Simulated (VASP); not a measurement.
# Li3Sn (Fm-3m) in VASP: notebook

The runs below take Li3Sn through single point, with r2SCAN+D3(BJ).

All numbers are computed with VASP 6.6.1; they aren't measurements. Logs are shortened: lines on timing, memory, paths and dates and some standing lists are left out, and cuts for length are marked.

### 1 The cell of the first run

The structure is cubic, space group Fm-3m (No. 225). The conventional cell has a = 6.497 Å, b = 6.497 Å, c = 6.497 Å, α = 90.00°, β = 90.00°, γ = 90.00°. Within 3.7 Å of Li (site symmetry -43m) lie 10 Li at 2.81 to 3.25 Å and 4 Sn at 2.81 Å. Li (site symmetry m-3m) has 8 Li at 2.81 Å and 6 Sn at 3.25 Å within 3.7 Å. Sn (site symmetry m-3m) has 14 Li at 2.81 to 3.25 Å within 3.7 Å.

### 2 Single point, r2SCAN+D3(BJ)

Input file POSCAR:

```
Li3Sn
1.0
    0.0000000000      3.2484306277      3.2484306277
    3.2484306277      0.0000000000      3.2484306277
    3.2484306277      3.2484306277      0.0000000000
Li Sn
3 1
Direct
    0.2500000000      0.2500000000      0.2500000000
    0.7500000000      0.7500000000      0.7500000000
    0.5000000000      0.5000000000      0.5000000000
    0.0000000000      0.0000000000      0.0000000000
```

Input file INCAR.step1:

```
SYSTEM = Li3Sn
ALGO     = Normal         ! electronic algorithm
EDIFF    = 1E-4           ! SCF threshold, eV
ENCUT    = 520            ! plane-wave cutoff, eV
GGA      = PE             ! functional
ISMEAR   = 0              ! smearing method
LASPH    = .TRUE.         ! aspherical terms in the spheres
LCHARG   = .FALSE.        ! write CHGCAR
LREAL    = .FALSE.        ! projectors in reciprocal space
LWAVE    = .TRUE.         ! write WAVECAR
NBANDS   = 20             ! bands
NELM     = 80             ! most SCF steps
PREC     = Accurate       ! precision mode
SIGMA    = 0.1            ! smearing width, eV
```

Input file INCAR.step2:

```
SYSTEM = Li3Sn
ALGO     = Normal         ! electronic algorithm
EDIFF    = 1E-6           ! SCF threshold, eV
ENCUT    = 520            ! plane-wave cutoff, eV
ISIF     = 2              ! what is computed and relaxed
ISMEAR   = 0              ! smearing method
ISTART   = 1            
IVDW     = 12             ! dispersion correction
LASPH    = .TRUE.         ! aspherical terms in the spheres
LCHARG   = .FALSE.        ! write CHGCAR
LMIXTAU  = .TRUE.       
LREAL    = .FALSE.        ! projectors in reciprocal space
LWAVE    = .FALSE.        ! write WAVECAR
METAGGA  = R2SCAN         ! meta-GGA
NBANDS   = 20             ! bands
NELM     = 80             ! most SCF steps
PREC     = Accurate       ! precision mode
SIGMA    = 0.1            ! smearing width, eV
VDW_A1   = 0.49484001   
VDW_A2   = 5.73083694   
VDW_S6   = 1.0          
VDW_S8   = 0.78981345
```

Input file KPOINTS:

```
k-points
0
G
  6 6 6
  0 0 0
```

Potentials or basis: VASP PAW PBE potentials, release 64 (Li_sv, Sn_d).

Launch:

```console
$ cat potpaw_PBE.64/Li_sv/POTCAR potpaw_PBE.64/Sn_d/POTCAR > POTCAR
$ cp INCAR.step1 INCAR
$ mpirun -np 1 vasp_std > vasp.out
$ cp INCAR.step2 INCAR
$ mpirun -np 1 vasp_std > vasp.out
```

OUTCAR:

```text
SYSTEM = Li3Sn
   EDIFF = 1E-6
   ENCUT = 520
   ISIF = 2
   ISMEAR = 0
   ISTART = 1
   IVDW = 12
   LASPH = .TRUE.
   LREAL = .FALSE.
   METAGGA = R2SCAN
   NELM = 80
   PREC = Accurate
 IVDW          = 12

 ion  position               nearest neighbor table
   1  0.250  0.250  0.250-   4 2.81   4 2.81   4 2.81   4 2.81
   2  0.750  0.750  0.750-   4 2.81   4 2.81   4 2.81   4 2.81
   3  0.500  0.500  0.500-
   4  0.000  0.000  0.000-   2 2.81   1 2.81   2 2.81   1 2.81   2 2.81   2 2.81   1 2.81   1 2.81

  LATTYP: Found a face centered cubic cell.
 ALAT       =     6.4968612554

  Lattice vectors:

 A1 = (   0.0000000000,   3.2484306277,   3.2484306277)
 A2 = (   3.2484306277,   0.0000000000,   3.2484306277)
 A3 = (   3.2484306277,   3.2484306277,   0.0000000000)

Analysis of symmetry for initial positions (statically):
=====================================================================
 Subroutine PRICEL returns:
 Original cell was already a primitive cell.

 Routine SETGRP: Setting up the symmetry group for a
 face centered cubic supercell.

 Subroutine GETGRP returns: Found 48 space group operations
 (whereof 48 operations were pure point group operations)
 out of a pool of 48 trial point group operations.

The static configuration has the point symmetry O_h .

Analysis of symmetry for dynamics (positions and initial velocities):
=====================================================================
 Subroutine PRICEL returns:
 Original cell was already a primitive cell.

 Routine SETGRP: Setting up the symmetry group for a
 face centered cubic supercell.

 Subroutine GETGRP returns: Found 48 space group operations
 (whereof 48 operations were pure point group operations)
 out of a pool of 48 trial point group operations.

The dynamic configuration has the point symmetry O_h .

 Subroutine INISYM returns: Found 48 space group operations
 (whereof 48 operations are pure point group operations),
 and found     1 'primitive' translations

----------------------------------------------------------------------------------------

                                     Primitive cell

  volume of cell :      68.5568

  direct lattice vectors                    reciprocal lattice vectors
     0.000000000  3.248430628  3.248430628    -0.153920480  0.153920480  0.153920480
     3.248430628  0.000000000  3.248430628     0.153920480 -0.153920480  0.153920480
     3.248430628  3.248430628  0.000000000     0.153920480  0.153920480 -0.153920480

  length of vectors
     4.593974650  4.593974650  4.593974650     0.266598091  0.266598091  0.266598091

  position of ions in fractional coordinates (direct lattice)
     0.250000000  0.250000000  0.250000000
     0.750000000  0.750000000  0.750000000
     0.500000000  0.500000000  0.500000000
     0.000000000  0.000000000  0.000000000

  ion indices of the primitive-cell ions
   primitive index   ion index
                 1           1
                 2           2
                 3           3
                 4           4

----------------------------------------------------------------------------------------

 KPOINTS: k-points

Automatic generation of k-mesh.
 Grid dimensions read from file:
 generate k-points for:    6    6    6

 Generating k-lattice:

  Cartesian coordinates                     Fractional coordinates (reciprocal lattice)
    -0.025653413  0.025653413  0.025653413     0.166666667  0.000000000  0.000000000
     0.025653413 -0.025653413  0.025653413     0.000000000  0.166666667  0.000000000
     0.025653413  0.025653413 -0.025653413     0.000000000  0.000000000  0.166666667

  Length of vectors
     0.044433015  0.044433015  0.044433015

  Shift w.r.t. Gamma in fractional coordinates (k-lattice)
     0.000000000  0.000000000  0.000000000

 Subroutine IBZKPT returns following result:
 ===========================================

 Found     16 irreducible k-points:

 Following reciprocal coordinates:
            Coordinates               Weight
  0.000000  0.000000  0.000000      1.000000
  0.166667  0.000000  0.000000      8.000000
  0.333333  0.000000  0.000000      8.000000
  0.500000  0.000000  0.000000      4.000000
  0.166667  0.166667  0.000000      6.000000
  0.333333  0.166667  0.000000     24.000000
[... 8 lines left out ...]
 -0.333333  0.333333  0.166667     24.000000
 -0.333333  0.500000  0.166667     12.000000
   k-points           NKPTS =     16   k-points in BZ     NKDIM =     16   number of bands    NBANDS=     20
   number of dos      NEDOS =    301   number of ions     NIONS =      4
   total plane-waves  NPLWV =  46656
   dimension x,y,z NGX =    36 NGY =   36 NGZ =   36
   dimension x,y,z NGXF=    72 NGYF=   72 NGZF=   72
   ions per type =               3   1
   NGX,Y,Z   is equivalent  to a cutoff of  13.03, 13.03, 13.03 a.u.
   NGXF,Y,Z  is equivalent  to a cutoff of  26.06, 26.06, 26.06 a.u.
 SYSTEM =  Li3Sn
   PREC   = accura    normal or accurate (medium, high low for compatibility)
   ISTART =      1    job   : 0-new  1-cont  2-samecut
   ICHARG =      0    charge: 1-file 2-atom 10-const
   ISPIN  =      1    spin polarized calculation?
   LNONCOLLINEAR =      F non collinear calculations
   LSORBIT =      F    spin-orbit coupling
   LASPH  =      T    aspherical Exc in radial PAW
   ENCUT  =  520.0 eV  38.22 Ry    6.18 a.u.   8.54  8.54  8.54*2*pi/ulx,y,z
   NELM   =     80;   NELMIN=  2; NELMDL=  0     # of ELM steps
   EDIFF  = 0.1E-05   stopping-criterion for ELM
   LREAL  =      F    real-space projection
   EDIFFG = 0.1E-04   stopping-criterion for IOM
   NSW    =      0    number of steps for IOM
   IBRION =     -1    ionic relax: 0-MD 1-quasi-New 2-CG
   NFREE  =      0    steps in history (QN), initial steepest desc. (CG)
   ISIF   =      2    stress and relaxation
   ISYM   =      2    0-nonsym 1-usesym 2-fastsym
   POTIM  = 0.5000    time-step for ionic-motion
   TEBEG  =    0.0;   TEEND  =   0.0 temperature during run
   PSTRESS=    0.0 pullay stress
   NELECT =      23.0000    total number of electrons
   NUPDOWN=      -1.0000    fix difference up-down
   EMIN   =  10.00;   EMAX   =-10.00  energy-range for DOS
   EFERMI =   0.00;   METHOD = LEGACY
   ISMEAR =     0;   SIGMA  =   0.10  broadening in eV -4-tet -1-fermi 0-gaus
   EFERMI_NEDOS =   21; number of points for ismear=-14 and -15
   IALGO  =     38    algorithm
   IMIX   =      4    mixing-type and parameters
     AMIX     =   0.40;   BMIX     =  1.00
     AMIX_MAG =   1.60;   BMIX_MAG =  1.00
  volume/ion in A,a.u.               =      17.14       115.66
  Fermi-wavevector in a.u.,A,eV,Ry     =   1.137541  2.149641 17.605942  1.294000
  Thomas-Fermi vector in A             =   2.274246
   LORBIT       =      0    0 simple, 1 ext, 2 COOP (PROOUT), +10 PAW based schemes
   METAGGA = R2SCAN    functional components
   LHFCALC =     F    Hartree Fock is set to
   AEXX    =    0.0000 exact exchange contribution
   IVDW    =    12    specifies the selected vdW correction
   LEPSILON=     F    determine dielectric tensor
   LRPA    =     F    only Hartree local field effects (RPA)
 non-spin polarized calculation
 Gauss-broadening in eV      SIGMA  =   0.10
  energy-cutoff  :      520.00
  volume of cell :       68.56
 maximum number of plane-waves:      1873
 NGX is ok and might be reduce to    36
   NGX = 17   NGY = 17   NGZ = 17

 number of electron      22.9999987 magnetization

 Free energy of the ion-electron system (eV)
  ---------------------------------------------------
  ext. energy  EPLUGINS =         0.00000000
  ---------------------------------------------------
  free energy    TOTEN  =       -33.63382951 eV

  energy without entropy =      -33.62730620  energy(sigma->0) =      -33.63056785

 E-fermi :   3.8190     XC(G=0):  -9.5445

 val. band max:        3.8127697275   @ k =   0.3333   0.1667   0.0000
 cond. band min:       3.9773970314   @ k =   0.1667   0.1667   0.0000
 fundamental gap:      0.1646273039
 Fermi energy:         3.8189787283

 k-point     1 :       0.0000    0.0000    0.0000
  band No.  band energies     occupation
      1     -44.1528      2.00000
      2     -43.4334      2.00000
      3     -43.4230      2.00000
      4     -17.3270      2.00000
      5     -17.3270      2.00000
      6     -17.3270      2.00000
[... 12 lines left out ...]
     19       9.9206      0.00000
     20      12.0834      0.00000

 k-point     2 :       0.1667    0.0000    0.0000
  band No.  band energies     occupation
      1     -44.1527      2.00000
      2     -43.4328      2.00000
      3     -43.4239      2.00000
      4     -17.3256      2.00000
      5     -17.3256      2.00000
      6     -17.3256      2.00000
[... 12 lines left out ...]
     19      10.4876      0.00000
     20      13.9489      0.00000

 k-point     3 :       0.3333    0.0000    0.0000
  band No.  band energies     occupation
      1     -44.1524      2.00000
      2     -43.4309      2.00000
      3     -43.4258      2.00000
      4     -17.3231      2.00000
      5     -17.3231      2.00000
      6     -17.3228      2.00000
[... 12 lines left out ...]
     19      13.3322      0.00000
     20      16.0860      0.00000

 k-point     4 :       0.5000    0.0000    0.0000
  band No.  band energies     occupation
      1     -44.1523      2.00000
      2     -43.4285      2.00000
      3     -43.4282      2.00000
      4     -17.3222      2.00000
      5     -17.3222      2.00000
      6     -17.3213      2.00000
[... 245 lines left out ...]
 k-point    15 :      -0.3333    0.3333    0.1667
  band No.  band energies     occupation
      1     -44.1521      2.00000
      2     -43.4284      2.00000
      3     -43.4284      2.00000
      4     -17.3213      2.00000
      5     -17.3211      2.00000
      6     -17.3167      2.00000
[... 12 lines left out ...]
     19      14.7070      0.00000
     20      14.7356      0.00000

 k-point    16 :      -0.3333    0.5000    0.1667
  band No.  band energies     occupation
      1     -44.1521      2.00000
      2     -43.4293      2.00000
      3     -43.4275      2.00000
      4     -17.3238      2.00000
      5     -17.3180      2.00000
      6     -17.3152      2.00000
[... 12 lines left out ...]
     19      14.3457      0.00000
     20      15.3618      0.00000

------------------------ aborting loop because EDIFF is reached ----------------------------------------

 Edisp (eV)   -0.52252

 E8    (eV) :    -0.1816

  FORCE on cell =-STRESS in cart. coord.  units (eV):
  Direction    XX          YY          ZZ          XY          YZ          ZX
  --------------------------------------------------------------------------------------
  -------------------------------------------------------------------------------------
  Total      -0.34132    -0.34132    -0.34132     0.00000    -0.00000     0.00000
  in kB      -7.97671    -7.97671    -7.97671     0.00000    -0.00000     0.00000
  external pressure =       -7.98 kB  Pullay stress =        0.00 kB

 VOLUME and BASIS-vectors are now :
 -----------------------------------------------------------------------------
  energy-cutoff  :      520.00
  volume of cell :       68.56
      direct lattice vectors                 reciprocal lattice vectors
     0.000000000  3.248430628  3.248430628    -0.153920480  0.153920480  0.153920480
     3.248430628  0.000000000  3.248430628     0.153920480 -0.153920480  0.153920480
     3.248430628  3.248430628  0.000000000     0.153920480  0.153920480 -0.153920480

 POSITION                                       TOTAL-FORCE (eV/Angst)
 -----------------------------------------------------------------------------------
      1.62422      1.62422      1.62422         0.000000     -0.000000      0.000000
      4.87265      4.87265      4.87265        -0.000000      0.000000      0.000000
      3.24843      3.24843      3.24843        -0.000000     -0.000000     -0.000000
      0.00000      0.00000      0.00000        -0.000000     -0.000000     -0.000000
 -----------------------------------------------------------------------------------
    total drift:                               -0.000000      0.000000      0.000000

  FREE ENERGIE OF THE ION-ELECTRON SYSTEM (eV)
  ---------------------------------------------------
  free  energy   TOTEN  =       -34.1563502872 eV

  energy  without entropy=      -34.1498269747  energy(sigma->0) =      -34.15308863
```

Run time: 3.6 min. Hardware: 1 thread of Intel Xeon 8259CL, shared host; peak memory 0.23 GiB.

Results:

| Quantity | Value |
| --- | --- |
| Free energy | -34.1564 eV |
| Band gap on the k mesh | zero (an odd number of electrons rules out a gap without spin polarisation) |
| Dispersion energy per atom | -0.131 eV |

Levels at points of the mesh, in eV from the Fermi level:
```tsv
k point	band 8	band 9	band 10	band 11	band 12	band 13	band 14	band 15	band 16	band 17
(0.00, 0.00, 0.00)	-21.12	-8.22	1.35	1.35	1.35	3.76	3.76	3.76	4.68	6.10
(0.50, 0.00, 0.00)	-21.12	-7.17	-3.38	0.49	0.49	2.96	2.96	3.91	7.30	9.41
(0.50, 0.50, 0.00)	-21.12	-6.72	-2.84	-1.45	-1.45	1.70	3.89	8.94	8.94	10.16
```

Caveat: the cutoff is under 1.25 times the usual one of these potentials, so pressure, stress and relaxed cells hold a basis-set (Pulay) error; three body term missing; the PAW data sets were made with another functional, which shifts forces and pressure a little; spin-orbit coupling is left out, which moves the levels of the heavy elements.

### 3 Single point, r2SCAN+D3(BJ)

This run uses another cell than the first one, of 17.51 Å³/atom.

Input file POSCAR:

```
Li3Sn
1.0
    0.0000000000      3.2718720800      3.2718720800
    3.2718720800      0.0000000000      3.2718720800
    3.2718720800      3.2718720800      0.0000000000
Li Sn
3 1
Direct
    0.2500000000      0.2500000000      0.2500000000
    0.7500000000      0.7500000000      0.7500000000
    0.5000000000      0.5000000000      0.5000000000
    0.0000000000      0.0000000000      0.0000000000
```

Input file INCAR.step1:

```
SYSTEM = Li3Sn
ALGO = Normal
EDIFF = 1E-4
ENCUT = 520
GGA = PE
ISMEAR = 0
LASPH = .True.
LCHARG = .False.
LREAL = .False.
LWAVE = .True.
NBANDS = 20
NELM = 60
PREC = Accurate
SIGMA = 0.1
```

Input file INCAR.step2:

```
SYSTEM = Li3Sn
ALGO = Normal
EDIFF = 1E-6
ENCUT = 520
ISIF = 2
ISMEAR = 0
ISTART = 1
IVDW = 12
LASPH = .True.
LCHARG = .True.
LELF = .True.
LMIXTAU = .True.
LREAL = .False.
LVHAR = .True.
LWAVE = .False.
METAGGA = R2SCAN
NBANDS = 20
NELM = 60
PREC = Accurate
SIGMA = 0.1
VDW_A1 = 0.49484001
VDW_A2 = 5.73083694
VDW_S6 = 1.0
VDW_S8 = 0.78981345
```

Input file KPOINTS:

```
k-points
0
Gamma
  6 6 6
  0 0 0
```

Potentials or basis: VASP PAW PBE potentials, release 64 (Li_sv, Sn_d).

Launch:

```console
$ cat potpaw_PBE.64/Li_sv/POTCAR potpaw_PBE.64/Sn_d/POTCAR > POTCAR
$ cp INCAR.step1 INCAR
$ mpirun -np 1 vasp_std > vasp.out
$ cp INCAR.step2 INCAR
$ mpirun -np 1 vasp_std > vasp.out
```

It took 2.5 min on 1 thread of Intel Xeon 8259CL, shared host; peak memory 0.23 GiB.

Results (log left out):

| Property | Result |
| --- | --- |
| Free energy | -34.1493 eV |
| Band gap on the k mesh | zero (an odd number of electrons rules out a gap without spin polarisation) |
| Dispersion energy per atom | -0.128 eV |

Levels at points of the mesh, in eV from the Fermi level:
```csv
k point,band 8,band 9,band 10,band 11,band 12,band 13,band 14,band 15,band 16,band 17
"(0.00, 0.00, 0.00)",-21.11,-8.14,1.32,1.32,1.32,3.74,3.74,3.74,4.50,6.05
"(0.50, 0.00, 0.00)",-21.11,-7.12,-3.32,0.48,0.48,2.95,2.95,3.82,7.20,9.31
"(0.50, 0.50, 0.00)",-21.11,-6.69,-2.78,-1.42,-1.42,1.67,3.86,8.80,8.80,10.05
```

Caveat: the cutoff is under 1.25 times the usual one of these potentials, so pressure, stress and relaxed cells hold a basis-set (Pulay) error; three body term missing; the PAW data sets were made with another functional, which shifts forces and pressure a little; spin-orbit coupling is left out, which moves the levels of the heavy elements.
